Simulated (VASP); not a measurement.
# YPb2 (Cmcm) in VASP: single point with PBEsol+D3(BJ)

Aim: the single point of YPb2 with PBEsol+D3(BJ).

Everything below comes from runs of VASP 6.6.1. Logs are shortened: lines on timing, memory, paths and dates and some standing lists are left out, and cuts for length are marked.

## (1) The cell of the first run

It takes space group Cmcm (No. 63, orthorhombic). Conventional cell: a = 4.550 Å, b = 16.460 Å, c = 4.450 Å, α = 90.00°, β = 90.00°, γ = 90.00°. Y (site symmetry m2m) has 10 Pb at 3.22 to 3.61 Å and 2 Y at 3.97 Å within 4.2 Å. Pb (site symmetry m2m) has 6 Pb at 3.20 to 3.74 Å and 6 Y at 3.22 to 3.61 Å within 4.2 Å. Within 4.2 Å of Pb (site symmetry m2m) lie 8 Pb at 3.18 to 3.74 Å and 4 Y at 3.32 to 3.36 Å.

## (2) Single point, PBEsol+D3(BJ)

INCAR

```
SYSTEM = YPb2
  ALGO = Normal
  EDIFF = 1E-6
  ENCUT = 500
  GGA = PS
  GGA_COMPAT = .False.
  ISIF = 2
  ISMEAR = 0
  IVDW = 12
  LASPH = .True.
  LCHARG = .False.
  LREAL = .False.
  LWAVE = .False.
  NBANDS = 48
  NELM = 120
  PREC = Accurate
  SIGMA = 0.1
```

KPOINTS

```
k-points
0
Gamma
  4 4 4
  0 0 0
```

POSCAR

```
YPb2
1.0
    2.2750000000     -8.2300000000      0.0000000000
    2.2750000000      8.2300000000      0.0000000000
    0.0000000000      0.0000000000      4.4500000000
Y Pb
2 4
Direct
    0.9000000000      0.1000000000      0.2500000000
    0.1000000000      0.9000000000      0.7500000000
    0.5700000000      0.4300000000      0.2500000000
    0.4300000000      0.5700000000      0.7500000000
    0.2500000000      0.7500000000      0.2500000000
    0.7500000000      0.2500000000      0.7500000000
```

Potentials or basis: VASP PAW PBE potentials, release 64 (Y_sv, Pb_d).

Command:

```console
$ cat potpaw_PBE.64/Y_sv/POTCAR potpaw_PBE.64/Pb_d/POTCAR > POTCAR
$ mpirun -np 1 vasp_std > vasp.out
```

OUTCAR:

```text
SYSTEM = YPb2
   EDIFF = 1E-6
   ENCUT = 500
   GGA = PS
   ISIF = 2
   ISMEAR = 0
   IVDW = 12
   LASPH = .True.
   LREAL = .False.
   NELM = 120
   PREC = Accurate
 IVDW          = 12

 ion  position               nearest neighbor table
   1  0.900  0.100  0.250-   4 3.22   4 3.22   4 3.22   4 3.22   6 3.32   6 3.32   5 3.36   5 3.36
                             3 3.61   3 3.61   2 3.97   2 3.97
   2  0.100  0.900  0.750-   3 3.22   3 3.22   3 3.22   3 3.22   5 3.32   5 3.32   6 3.36   6 3.36
                             4 3.61   4 3.61   1 3.97   1 3.97
   3  0.570  0.430  0.250-   4 3.20   4 3.20   2 3.22   2 3.22   2 3.22   2 3.22   1 3.61   1 3.61
                             6 3.71   6 3.71   5 3.74   5 3.74
   4  0.430  0.570  0.750-   3 3.20   3 3.20   1 3.22   1 3.22   1 3.22   1 3.22   2 3.61   2 3.61
                             5 3.71   5 3.71   6 3.74   6 3.74
   5  0.250  0.750  0.250-   6 3.18   6 3.18   6 3.18   6 3.18   2 3.32   2 3.32   1 3.36   1 3.36
                             4 3.71   4 3.71   3 3.74   3 3.74
   6  0.750  0.250  0.750-   5 3.18   5 3.18   5 3.18   5 3.18   1 3.32   1 3.32   2 3.36   2 3.36
                             3 3.71   3 3.71   4 3.74   4 3.74

  LATTYP: Found a base centered orthorhombic cell.
 ALAT       =     4.5500000000
 B/A-ratio  =     3.6175824176
 C/A-ratio  =     0.9780219780

  Lattice vectors:

 A1 = (   2.2750000000,  -8.2300000000,   0.0000000000)
 A2 = (   2.2750000000,   8.2300000000,   0.0000000000)
 A3 = (   0.0000000000,   0.0000000000,   4.4500000000)

Analysis of symmetry for initial positions (statically):
=====================================================================
 Subroutine PRICEL returns:
 Original cell was already a primitive cell.

 Routine SETGRP: Setting up the symmetry group for a
 base centered orthorhombic supercell.

 Subroutine GETGRP returns: Found  8 space group operations
 (whereof  4 operations were pure point group operations)
 out of a pool of  8 trial point group operations.

The static configuration has the point symmetry C_2h.
 The point group associated with its full space group is D_2h.

Analysis of symmetry for dynamics (positions and initial velocities):
=====================================================================
 Subroutine PRICEL returns:
 Original cell was already a primitive cell.

 Routine SETGRP: Setting up the symmetry group for a
 base centered orthorhombic supercell.

[... 111 lines left out ...]
   EDIFFG = 0.1E-04   stopping-criterion for IOM
   NSW    =      0    number of steps for IOM
   IBRION =     -1    ionic relax: 0-MD 1-quasi-New 2-CG
   NFREE  =      0    steps in history (QN), initial steepest desc. (CG)
   ISIF   =      2    stress and relaxation
   ISYM   =      2    0-nonsym 1-usesym 2-fastsym
   POTIM  = 0.5000    time-step for ionic-motion
   TEBEG  =    0.0;   TEEND  =   0.0 temperature during run
   PSTRESS=    0.0 pullay stress
   NELECT =      78.0000    total number of electrons
   NUPDOWN=      -1.0000    fix difference up-down
   EMIN   =  10.00;   EMAX   =-10.00  energy-range for DOS
   EFERMI =   0.00;   METHOD = LEGACY
   ISMEAR =     0;   SIGMA  =   0.10  broadening in eV -4-tet -1-fermi 0-gaus
   EFERMI_NEDOS =   21; number of points for ismear=-14 and -15
   IALGO  =     38    algorithm
   IMIX   =      4    mixing-type and parameters
     AMIX     =   0.40;   BMIX     =  1.00
     AMIX_MAG =   1.60;   BMIX_MAG =  1.00
  volume/ion in A,a.u.               =      27.77       187.42
  Fermi-wavevector in a.u.,A,eV,Ry     =   1.271108  2.402047 21.983161  1.615717
  Thomas-Fermi vector in A             =   2.404059
   LORBIT       =      0    0 simple, 1 ext, 2 COOP (PROOUT), +10 PAW based schemes
   GGA     = PS    functional components
   LHFCALC =     F    Hartree Fock is set to
   AEXX    =    0.0000 exact exchange contribution
   IVDW    =    12    specifies the selected vdW correction
   LEPSILON=     F    determine dielectric tensor
   LRPA    =     F    only Hartree local field effects (RPA)
 non-spin polarized calculation
 Gauss-broadening in eV      SIGMA  =   0.10
  energy-cutoff  :      500.00
  volume of cell :      166.64
 maximum number of plane-waves:      4252
 NGX is ok and might be reduce to    64
   NGX = 31   NGY = 31   NGZ = 17

 number of electron      77.9999993 magnetization

 Free energy of the ion-electron system (eV)
  ---------------------------------------------------
  ext. energy  EPLUGINS =         0.00000000
  ---------------------------------------------------
  free energy    TOTEN  =       -32.35465934 eV

  energy without entropy =      -32.34303435  energy(sigma->0) =      -32.34884685

 E-fermi :   6.4458     XC(G=0): -10.5694

 val. band max:        6.3528824016   @ k =   0.0000   0.0000   0.2500
 cond. band min:       6.4527655867   @ k =   0.5000   0.2500   0.2500
 fundamental gap:      0.0998831851
 Fermi energy:         6.4457852195

 k-point     1 :       0.0000    0.0000    0.0000
  band No.  band energies     occupation
      1     -36.2940      2.00000
      2     -36.2882      2.00000
      3     -16.3586      2.00000
      4     -16.3366      2.00000
      5     -16.3242      2.00000
      6     -16.3166      2.00000
[... 1060 lines left out ...]
     47      10.1535      0.00000
     48      10.1535      0.00000

------------------------ aborting loop because EDIFF is reached ----------------------------------------

 Edisp (eV)   -2.82776

 E8    (eV) :    -2.0845

  FORCE on cell =-STRESS in cart. coord.  units (eV):
  Direction    XX          YY          ZZ          XY          YZ          ZX
  --------------------------------------------------------------------------------------
  -------------------------------------------------------------------------------------
  Total      -4.72777    -3.22405    -2.94220     0.00000    -0.00000     0.00000
  in kB     -45.45651   -30.99852   -28.28859     0.00000    -0.00000     0.00000
  external pressure =      -34.91 kB  Pullay stress =        0.00 kB

 VOLUME and BASIS-vectors are now :
 -----------------------------------------------------------------------------
  energy-cutoff  :      500.00
  volume of cell :      166.64
      direct lattice vectors                 reciprocal lattice vectors
     2.275000000 -8.230000000  0.000000000     0.219780220 -0.060753341  0.000000000
     2.275000000  8.230000000  0.000000000     0.219780220  0.060753341  0.000000000
     0.000000000  0.000000000  4.450000000     0.000000000  0.000000000  0.224719101

 POSITION                                       TOTAL-FORCE (eV/Angst)
 -----------------------------------------------------------------------------------
      2.27500     -6.58400      1.11250         0.000000     -0.382442     -0.000000
      2.27500      6.58400      3.33750         0.000000      0.382442     -0.000000
      2.27500     -1.15220      1.11250         0.000000      0.231853     -0.000000
      2.27500      1.15220      3.33750         0.000000     -0.231853     -0.000000
      2.27500      4.11500      1.11250         0.000000     -0.057090      0.000000
      2.27500     -4.11500      3.33750         0.000000      0.057090      0.000000
 -----------------------------------------------------------------------------------
    total drift:                                0.000000     -0.000000      0.000000

  FREE ENERGIE OF THE ION-ELECTRON SYSTEM (eV)
  ---------------------------------------------------
  free  energy   TOTEN  =       -35.1824200313 eV

  energy  without entropy=      -35.1707950425  energy(sigma->0) =      -35.17660754
```

stdout:

```text
POSCAR found type information on POSCAR Y Pb
 POSCAR found :  2 types and       6 ions
 scaLAPACK will be used
 -----------------------------------------------------------------------------
|                                                                             |
|                                                                             |
|     You enforced a specific xc type in the INCAR file but a different       |
|     I HOPE YOU KNOW WHAT YOU ARE DOING!                                     |
|                                                                             |
 -----------------------------------------------------------------------------

 LDA part: xc-table for (Slater+PW92), standard interpolation
 POSCAR, INCAR and KPOINTS ok, starting setup
 FFT: planning ... GRIDC
 FFT: planning ... GRID_SOFT
 FFT: planning ... GRID
 WAVECAR not read
 entering main loop
```

Run time: 4.7 min. Hardware: 1 thread of Intel Xeon 8481C, shared host; peak memory 0.41 GiB.

What came out:

```yaml
Free_energy: -35.1824 eV
Pressure: -3.5 GPa
Largest_force: 0.382 eV/Å
Band_gap_on_the_k_mesh: zero (bands 39 and 40 overlap by 1.82 eV)
Dispersion_energy_per_atom: -0.471 eV
```

Forces in eV/Å, atoms in the order of the input:
```
Y    0.000 -0.382  0.000
Y    0.000  0.382  0.000
Pb   0.000  0.232  0.000
Pb   0.000 -0.232  0.000
Pb   0.000 -0.057  0.000
Pb   0.000  0.057  0.000
```

Levels at points of the mesh, in eV from the Fermi level:
| k point | band 37 | band 38 | band 39 | band 40 | band 41 | band 42 |
| --- | --- | --- | --- | --- | --- | --- |
| (0.00, 0.00, 0.00) | -0.66 | -0.61 | -0.49 | 0.91 | 2.20 | 2.29 |
| (0.50, 0.00, 0.00) | -0.31 | -0.30 | 0.46 | 0.58 | 0.79 | 0.79 |
| (0.50, 0.50, 0.00) | -0.61 | -0.57 | -0.13 | 0.98 | 1.65 | 1.88 |
| (0.00, 0.00, 0.50) | -0.14 | -0.14 | 0.93 | 0.93 | 0.96 | 0.96 |
| (0.50, 0.00, 0.50) | -1.51 | -1.51 | -0.89 | -0.89 | 2.53 | 2.53 |
| (0.50, 0.50, 0.50) | -1.01 | -1.01 | 0.21 | 0.21 | 0.41 | 0.41 |

Caveat: the cell stands under tension; the PAW data sets were made with another functional, which shifts forces and pressure a little; spin-orbit coupling is left out, which moves the levels of the heavy elements.

The gap in the log of VASP goes by the Fermi energy; the results here count the filled bands.